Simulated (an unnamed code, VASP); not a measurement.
# Cross-check of CuF2 (CuF2 monolayer) between VASP and the unnamed code, part 2 of 3

One calculation is typed for both programs; each brings its own data sets. How far apart do they land? The cell is taken from a series of runs on this material, whose earlier steps may have relaxed, scaled, displaced or heated it; both programs get it as it stands.

VASP 6.6.1 and the unnamed code.

So far: The structure; the unnamed code: single point, LDA, DFT+U, pair 1.

## Step 3: VASP: single point, LDA, DFT+U, pair 1

Level of this step: LDA, DFT+U (Cu d 9 eV), spin-polarised from a ferrimagnetic start; plane waves and PAW (Cu, F) (VASP).

The same cell, functional (in two slightly different forms), mesh and smearing now go to VASP, with its own data sets.

Lines of VASP's logs that name or quote its potential files are left out.

Contents of INCAR:

```
SYSTEM = CuF2
PREC = Accurate
ENCUT = 520
EDIFF = 1E-06
NELM = 200
ISMEAR = -1
SIGMA = 0.05
LREAL = .FALSE.
ALGO = Normal
GGA = PW92
NBANDS = 52
ISPIN = 2
MAGMOM = 0.78 0.78 -0.75 0 0.07 0 0.07 0 0
LDAU = .TRUE.
LDAUTYPE = 2
LDAUL = 2 -1
LDAUU = 9 0
LDAUJ = 0 0
LDAUPRINT = 1
LASPH = .TRUE.
LMAXMIX = 4
LORBIT = 11
LWAVE = .FALSE.
LCHARG = .FALSE.
ISIF = 2
GGA_COMPAT = .FALSE.
KPAR = 2
```

Contents of POSCAR:

```
CuF2
1.0
    3.7327980000      3.7327980000      0.0000000000
    0.0000000000     11.1983940000      0.0000000000
    0.0000000000      0.0000000000     15.0000000000
Cu F
3 6
Direct
    0.0000000000      0.0000000000      0.5000000000
    0.0000000000      0.3333333333      0.5000000000
    0.0000000000      0.6666666667      0.5000000000
    0.5000000000      0.8333333333      0.5000000000
    0.5000000000      0.1666666667      0.5000000000
    0.5000000000      0.5000000000      0.5000000000
    0.0000000000      0.1666666667      0.5000000000
    0.0000000000      0.5000000000      0.5000000000
    0.0000000000      0.8333333333      0.5000000000
```

Contents of KPOINTS:

```
Automatic mesh
0
Gamma
9 6 1
0 0 0
```

The projector-augmented-wave data sets are Cu and F (LDA family, release 64).

On the command line:

```console
$ mpirun -np 2 vasp_std
```

Numbers of over 12 decimals in the logs are rounded to 6 here.

Log:

```text
[banner, memory and clock lines left out]
running    2 mpi-ranks, on    1 nodes
 distrk:  each k-point on    1 cores,    2 groups
 distr:  one band on    1 cores,    1 groups

 POSCAR found type information on POSCAR CuF
 POSCAR found :  2 types and       9 ions
|                                                                             |
|               ----> ADVICE to this user running VASP <----                  |
|                                                                             |
|     You enforced a specific xc type in the INCAR file but a different       |
|     [... a line on the potential file left out ...]
|     I HOPE YOU KNOW WHAT YOU ARE DOING!                                     |
|                                                                             |

 LDA part: xc-table for (Slater(with rela. corr.)+PW92), standard interpolation
 POSCAR, INCAR and KPOINTS ok, starting setup
 FFT: planning ... GRIDC
 FFT: planning ... GRID_SOFT
 FFT: planning ... GRID
 WAVECAR not read
 entering main loop
       N       E                     dE             d eps       ncg     rms          rms(c)
DAV:   1     0.831243038165E+03    0.83124E+03   -0.28727E+04  4160   0.118E+03
DAV:   2     0.137924632364E+03   -0.69332E+03   -0.64335E+03  5344   0.311E+02
DAV:   3    -0.272095402530E+02   -0.16513E+03   -0.16224E+03  5276   0.182E+02
DAV:   4    -0.362153729016E+02   -0.90058E+01   -0.89874E+01  5420   0.595E+01
DAV:   5    -0.363897890751E+02   -0.17442E+00   -0.17432E+00  5704   0.777E+00    0.163E+01
DAV:   6    -0.330632200461E+02    0.33266E+01   -0.40851E+01  6984   0.120E+02    0.563E+00
DAV:   7    -0.341960564669E+02   -0.11328E+01   -0.10089E+01  6484   0.336E+01    0.478E+00
DAV:   8    -0.341913128672E+02    0.47436E-02   -0.13261E+00  6156   0.204E+01    0.277E+00
DAV:   9    -0.342890969928E+02   -0.97784E-01   -0.40154E-01  6352   0.134E+01    0.152E+00
DAV:  10    -0.342673102980E+02    0.21787E-01   -0.17778E-01  6480   0.826E+00    0.503E-01
DAV:  11    -0.342726987223E+02   -0.53884E-02   -0.73720E-02  5764   0.198E+00    0.237E-01
DAV:  12    -0.342758762320E+02   -0.31775E-02   -0.24297E-03  5784   0.101E+00    0.188E-01
DAV:  13    -0.342770733862E+02   -0.11972E-02   -0.21588E-03  5740   0.449E-01    0.575E-02
DAV:  14    -0.342783391028E+02   -0.12657E-02   -0.13923E-03  5956   0.472E-01    0.919E-02
[...]
DAV:  21    -0.342812946675E+02   -0.87283E-04   -0.45333E-06  4836   0.189E-02    0.298E-03
DAV:  22    -0.342813735710E+02   -0.78903E-04   -0.34451E-06  3572   0.151E-02    0.199E-03
DAV:  23    -0.342813946948E+02   -0.21124E-04   -0.66463E-07  3316   0.636E-03    0.155E-03
DAV:  24    -0.342814007393E+02   -0.60444E-05   -0.32987E-07  3128   0.563E-03    0.422E-04
DAV:  25    -0.342814027188E+02   -0.19795E-05   -0.15420E-07  3244   0.374E-03    0.297E-04
DAV:  26    -0.342814048019E+02   -0.20832E-05   -0.90747E-08  3024   0.293E-03    0.214E-04
DAV:  27    -0.342814059642E+02   -0.11623E-05   -0.68016E-08  2956   0.170E-03    0.170E-04
DAV:  28    -0.342814060527E+02   -0.88477E-07   -0.24254E-08  3364   0.103E-03
   1 F= -.34281406E+02 E0= -.34281406E+02  d E =-.575065E-10  mag=     1.0000
```

From OUTCAR (step 3):

```text
ion  position               nearest neighbor table
   1  0.000  0.000  0.500-   4 1.87   5 1.87   9 1.87   7 1.87
   2  0.000  0.333  0.500-   7 1.87   5 1.87   6 1.87   8 1.87
   3  0.000  0.667  0.500-   9 1.87   6 1.87   4 1.87   8 1.87
   4  0.500  0.833  0.500-   3 1.87   1 1.87
   5  0.500  0.167  0.500-   1 1.87   2 1.87
   6  0.500  0.500  0.500-   2 1.87   3 1.87
   7  0.000  0.167  0.500-   2 1.87   1 1.87
   8  0.000  0.500  0.500-   2 1.87   3 1.87
   9  0.000  0.833  0.500-   3 1.87   1 1.87

  LATTYP: Found a base centered orthorhombic cell.
 ALAT       =     5.2789735572
 B/A-ratio  =     3.0000000000
 C/A-ratio  =     2.8414614768

 Subroutine GETGRP returns: Found  8 space group operations
 (whereof  8 operations were pure point group operations)

The static configuration has the point symmetry D_2h.

 Found     20 irreducible k-points:

   k-points           NKPTS =     20   k-points in BZ     NKDIM =     20   number of bands    NBANDS=     52

   dimension x,y,z NGX =    40 NGY =   84 NGZ =  112
   dimension x,y,z NGXF=    80 NGYF=  168 NGZF=  224

   ENCUT  =  520.0 eV  38.22 Ry    6.18 a.u.   9.82 20.82 27.89*2*pi/ulx,y,z

   NELECT =      75.0000    total number of electrons

 k-points in reciprocal lattice and weights: Automatic mesh
   0.00000000  0.00000000  0.00000000       0.019
   0.11111111  0.00000000  0.00000000       0.074
   0.22222222  0.00000000  0.00000000       0.074
   0.33333333  0.00000000  0.00000000       0.037
   0.44444444  0.00000000  0.00000000       0.074
   0.00000000  0.16666667  0.00000000       0.037
   0.11111111  0.16666667  0.00000000       0.037
   0.22222222  0.16666667  0.00000000       0.074
   0.33333333  0.16666667  0.00000000       0.074
[...]
0.00000000  0.50000000  0.00000000       0.019
   0.33333333  0.50000000  0.00000000       0.037

atom =   1  type =  1  l = 2

 onsite density matrix

spin component  1

  0.9945  0.0000  0.0000  0.0000  0.0000
  0.0000  0.9862  0.0000  0.0000  0.0000
  0.0000  0.0000  0.9799  0.0000  0.0000
  0.0000  0.0000  0.0000  0.9862  0.0000
  0.0000  0.0000  0.0000  0.0000  1.0478

spin component  2

  0.9939  0.0000 -0.0000  0.0000  0.0000
  0.0000  0.9854  0.0000  0.0000  0.0000
 -0.0000  0.0000  0.9769  0.0000  0.0000
  0.0000  0.0000  0.0000  0.9854  0.0000
  0.0000  0.0000  0.0000  0.0000  0.1991

 occupancies and eigenvectors

  o =  0.1991  v =  0.0000  0.0000  0.0000  0.0000  0.0000  0.0000  0.0000  0.0000 -0.0000 -1.0000      0.0000  0.0000  0.0000  0.0000  0.0000  0.0000  0.0000  0.0000  0.0000  0.0000
  o =  0.9769  v =  0.0000  0.0000  0.0000  0.0000  0.0000 -0.0001  0.0000 -1.0000  0.0000  0.0000      0.0000  0.0000  0.0000  0.0000  0.0000  0.0000  0.0000  0.0000  0.0000  0.0000
  o =  0.9799  v = -0.0000  0.0000  1.0000  0.0000  0.0000  0.0000  0.0000  0.0000  0.0000  0.0000      0.0000  0.0000  0.0000  0.0000  0.0000  0.0000  0.0000  0.0000  0.0000  0.0000
  o =  0.9854  v =  0.0000  0.0000  0.0000  0.0000  0.0000  0.0000 -0.7071  0.0000  0.7071 -0.0000      0.0000  0.0000  0.0000  0.0000  0.0000  0.0000  0.0000  0.0000  0.0000  0.0000
  o =  0.9854  v =  0.0000  0.0000  0.0000  0.0000  0.0000  0.0000 -0.7071  0.0000 -0.7071 -0.0000      0.0000  0.0000  0.0000  0.0000  0.0000  0.0000  0.0000  0.0000  0.0000  0.0000
  o =  0.9862  v =  0.0000  0.7071 -0.0000 -0.7071  0.0000  0.0000  0.0000  0.0000  0.0000  0.0000      0.0000  0.0000  0.0000  0.0000  0.0000  0.0000  0.0000  0.0000  0.0000  0.0000
  o =  0.9862  v =  0.0000 -0.7071  0.0000 -0.7071  0.0000  0.0000  0.0000  0.0000  0.0000  0.0000      0.0000  0.0000  0.0000  0.0000  0.0000  0.0000  0.0000  0.0000  0.0000  0.0000
  o =  0.9939  v =  0.0000  0.0000  0.0000  0.0000  0.0000 -1.0000  0.0000  0.0001  0.0000  0.0000      0.0000  0.0000  0.0000  0.0000  0.0000  0.0000  0.0000  0.0000  0.0000  0.0000
  o =  0.9945  v = -1.0000  0.0000 -0.0000  0.0000  0.0000  0.0000  0.0000  0.0000  0.0000  0.0000      0.0000  0.0000  0.0000  0.0000  0.0000  0.0000  0.0000  0.0000  0.0000  0.0000
  o =  1.0478  v =  0.0000  0.0000  0.0000 -0.0000 -1.0000  0.0000  0.0000  0.0000  0.0000  0.0000      0.0000  0.0000  0.0000  0.0000  0.0000  0.0000  0.0000  0.0000  0.0000  0.0000

atom =   2  type =  1  l = 2

 onsite density matrix

spin component  1

  0.9945  0.0000  0.0000  0.0000  0.0000
  0.0000  0.9862  0.0000  0.0000  0.0000
  0.0000  0.0000  0.9799  0.0000 -0.0000
  0.0000  0.0000  0.0000  0.9862  0.0000
  0.0000  0.0000 -0.0000  0.0000  1.0478

spin component  2

  0.9939  0.0000 -0.0000  0.0000  0.0000
[...]
o =  0.9853  v =  0.0000  0.7071 -0.0000 -0.7071  0.0000  0.0000  0.0000  0.0000  0.0000  0.0000      0.0000  0.0000  0.0000  0.0000  0.0000  0.0000  0.0000  0.0000  0.0000  0.0000
  o =  0.9861  v =  0.0000  0.0000  0.0000  0.0000  0.0000  0.0000  0.7071  0.0000  0.7071 -0.0000      0.0000  0.0000  0.0000  0.0000  0.0000  0.0000  0.0000  0.0000  0.0000  0.0000
  o =  0.9861  v =  0.0000  0.0000  0.0000  0.0000  0.0000  0.0000 -0.7071  0.0000  0.7071  0.0000      0.0000  0.0000  0.0000  0.0000  0.0000  0.0000  0.0000  0.0000  0.0000  0.0000
  o =  0.9938  v = -1.0000  0.0000 -0.0000  0.0000  0.0000  0.0000  0.0000  0.0000  0.0000  0.0000      0.0000  0.0000  0.0000  0.0000  0.0000  0.0000  0.0000  0.0000  0.0000  0.0000
  o =  0.9944  v =  0.0000  0.0000  0.0000  0.0000  0.0000 -1.0000  0.0000 -0.0002  0.0000  0.0000      0.0000  0.0000  0.0000  0.0000  0.0000  0.0000  0.0000  0.0000  0.0000  0.0000
  o =  1.0442  v =  0.0000  0.0000  0.0000  0.0000  0.0000  0.0000 -0.0000  0.0000  0.0000 -1.0000      0.0000  0.0000  0.0000  0.0000  0.0000  0.0000  0.0000  0.0000  0.0000  0.0000

 average (electrostatic) potential at core
       1 -76.9088       2 -76.9088       3 -76.8367       4 -83.0032       5 -82.9430
       6 -83.0032       7 -82.9430       8 -83.0032       9 -83.0032

 E-fermi :  -5.5600

 spin component 1
 k-point     1 :       0.0000    0.0000    0.0000
  band No.  band energies     occupation
    ...
     34      -7.4189      1.00000
     35      -7.4182      1.00000
     36      -7.2950      1.00000
     37      -6.9688      1.00000
     38      -6.7905      1.00000
     39      -2.5823      0.00000
     40      -1.4455      0.00000
     41       0.6237      0.00000
     42       1.3052      0.00000
     43       1.4052      0.00000
    ...

 k-point     2 :       0.1111    0.0000    0.0000
  band No.  band energies     occupation
    ...
     34      -7.5031      1.00000
     35      -7.4129      1.00000
     36      -7.4010      1.00000
     37      -6.9823      1.00000
     38      -6.8370      1.00000
     39      -2.6212      0.00000
     40      -1.2266      0.00000
     41       0.7219      0.00000
     42       0.7592      0.00000
     43       1.4433      0.00000
    ...

 k-point     3 :       0.2222    0.0000    0.0000
  band No.  band energies     occupation
    ...
     34      -7.5250      1.00000
     35      -7.5041      1.00000
     36      -7.3978      1.00000
     37      -7.2181      1.00000
     38      -6.8473      1.00000
     39      -2.7312      0.00000
     40      -0.6225      0.00000
     41       0.3538      0.00000
     42       1.0073      0.00000
     43       1.5160      0.00000
    ...

 k-point     4 :       0.3333    0.0000    0.0000
  band No.  band energies     occupation
    ...
     34      -7.5855      1.00000
     35      -7.5384      1.00000
     36      -7.4016      1.00000
     37      -7.3597      1.00000
     38      -6.9253      1.00000
     39      -2.8671      0.00000
     40       0.1942      0.00000
     41       0.2456      0.00000
     42       1.4197      0.00000
     43       1.4413      0.00000
    ...

 k-point     5 :       0.4444    0.0000    0.0000
  band No.  band energies     occupation
    ...
     34      -7.5657      1.00000
     35      -7.5422      1.00000
     36      -7.3732      1.00000
     37      -7.2708      1.00000
     38      -7.0712      1.00000
     39      -2.9630      0.00000
     40       0.3492      0.00000
     41       0.7605      0.00000
     42       1.0548      0.00000
     43       1.5159      0.00000
    ...

 k-point     6 :       0.0000    0.1667    0.0000
  band No.  band energies     occupation
    ...
     34      -7.4734      1.00000
     35      -7.4199      1.00000
     36      -7.3694      1.00000
     37      -6.9258      1.00000
     38      -6.7823      1.00000
     39      -2.5684      0.00000
     40      -1.3361      0.00000
     41       0.6729      0.00000
     42       0.6862      0.00000
     43       1.3745      0.00000
    ...

  Total       -9.0180983     -9.0180983     -0.2482512      0.0049239      0.0000000      0.0000000
  in kB      -23.0432672    -23.0432672     -0.6343375      0.0125817      0.0000000      0.0000000
  external PRESSURE =     -15.5736240 kB  Pullay stress =       0.0000000 kB

  energy-cutoff  :      520.00
  volume of cell :      627.02
      direct lattice vectors                 reciprocal lattice vectors
     3.732798000  3.732798000  0.000000000     0.267895557  0.000000000  0.000000000
     0.000000000 11.198394000  0.000000000    -0.089298519  0.089298519  0.000000000
     0.000000000  0.000000000 15.000000000     0.000000000  0.000000000  0.066666667

 POSITION                                       TOTAL-FORCE (eV/Angst)
 -----------------------------------------------------------------------------------
      0.00000      0.00000      7.50000         0.034127     -0.034127      0.000000
      0.00000      3.73280      7.50000        -0.034127      0.034127      0.000000
      0.00000      7.46560      7.50000         0.000000      0.000000      0.000000
      1.86640     11.19839      7.50000         0.005632     -0.004992      0.000000
      1.86640      3.73280      7.50000         0.000000      0.000000      0.000000
      1.86640      7.46560      7.50000        -0.005632      0.004992      0.000000
      0.00000      1.86640      7.50000         0.000000      0.000000      0.000000
      0.00000      5.59920      7.50000        -0.004992      0.005632      0.000000
      0.00000      9.33199      7.50000         0.004992     -0.005632      0.000000
 -----------------------------------------------------------------------------------
    total drift:                                0.000000     -0.000000      0.000000

  FREE ENERGIE OF THE ION-ELECTRON SYSTEM (eV)
  ---------------------------------------------------
  free  energy   TOTEN  =       -34.2814060527 eV

  energy  without entropy=      -34.2814060527  energy(sigma->0) =      -34.28140605

 total charge
# of ion       s       p       d       tot
------------------------------------------
    1        0.323   0.370   9.114   9.806
    2        0.323   0.370   9.114   9.806
    3        0.321   0.369   9.124   9.813
    4        1.720   4.354   0.000   6.073
    5        1.719   4.358   0.000   6.077
    6        1.720   4.354   0.000   6.073
    7        1.719   4.358   0.000   6.077
    8        1.720   4.354   0.000   6.073
    9        1.720   4.354   0.000   6.073
--------------------------------------------------
tot         11.283  27.238  27.351  65.872

 magnetization (x)
# of ion       s       p       d       tot
------------------------------------------
    1        0.000   0.002   0.853   0.855
    2        0.000   0.002   0.853   0.855
    3        0.008   0.005  -0.835  -0.822
    4        0.000   0.001   0.000   0.001
    5        0.004   0.052   0.000   0.056
    6        0.000   0.001   0.000   0.001
    7        0.004   0.052   0.000   0.056
    8        0.000   0.001   0.000   0.001
    9        0.000   0.001   0.000   0.001
--------------------------------------------------
tot          0.018   0.116   0.871   1.005

[... 6 further parts left out ...]
```

The magnetic state follows from one typed start and may not be the lowest.

## Step 4: Side by side

Known differences besides the potentials themselves: VASP starts from the moments at which the unnamed code ended; U acts on the PAW sphere in VASP and on atomic orbitals in the unnamed code, so only states and trends compare; the data sets hold 99 valence electrons in the unnamed code (on its default PAW (the set named soft_2) files) and 75 in VASP; the cutoff is 420 eV in the unnamed code and 520 eV in VASP; VASP's log shows a relativistic correction to its local exchange, the unnamed code's none; site moments are counted in spheres of each program's own size. Total energies have different zeros and are not compared.

Both answers:

```csv
quantity,unnamed code,VASP,difference
gap on the k mesh (eV),2.603,3.367,-0.764
total moment (μB),1.00,1.00,0.00
moment on Cu1 (μB),0.78,0.85,-0.07
moment on Cu2 (μB),0.78,0.85,-0.07
moment on Cu3 (μB),-0.75,-0.82,+0.07
moment on F5 (μB),0.07,0.06,+0.01
moment on F7 (μB),0.07,0.06,+0.01
```

A gap on the mesh is an upper bound, since the band edges may lie between its points. Where the cell holds vacuum, a pressure given here is an average over it and none of the material.

## Step 5: What the set-up changes

Further runs change the set-up of one program: the unnamed code's method, potentials or start, or VASP's data sets, cutoff or form of LDA. The table gives the unnamed code less VASP for each quantity, since a change that brings one quantity closer may part another.

```csv
run,gap on the k mesh (eV),total moment (μB)
as above,-0.76,0
VASP with the data sets Cu_sv_GW and F and a cutoff of 610 eV,-1.4,0
```

(Part 2 of 3 ends here.)

[Lines on the potential files, build, host, timing and source positions are cut from VASP's logs without a mark.]

[Logs are printed without paths, hosts, clocks, repeated set-up lines and the standing remarks that a program may print on its own settings, such as how far it seeks lower states.]

[Hosts, paths, dates, database ids (printed as entryN), source tags and the programs' standing remarks are cut or masked in the printed files.]

[VASP runs that did not converge can be left out without a line of their own.]
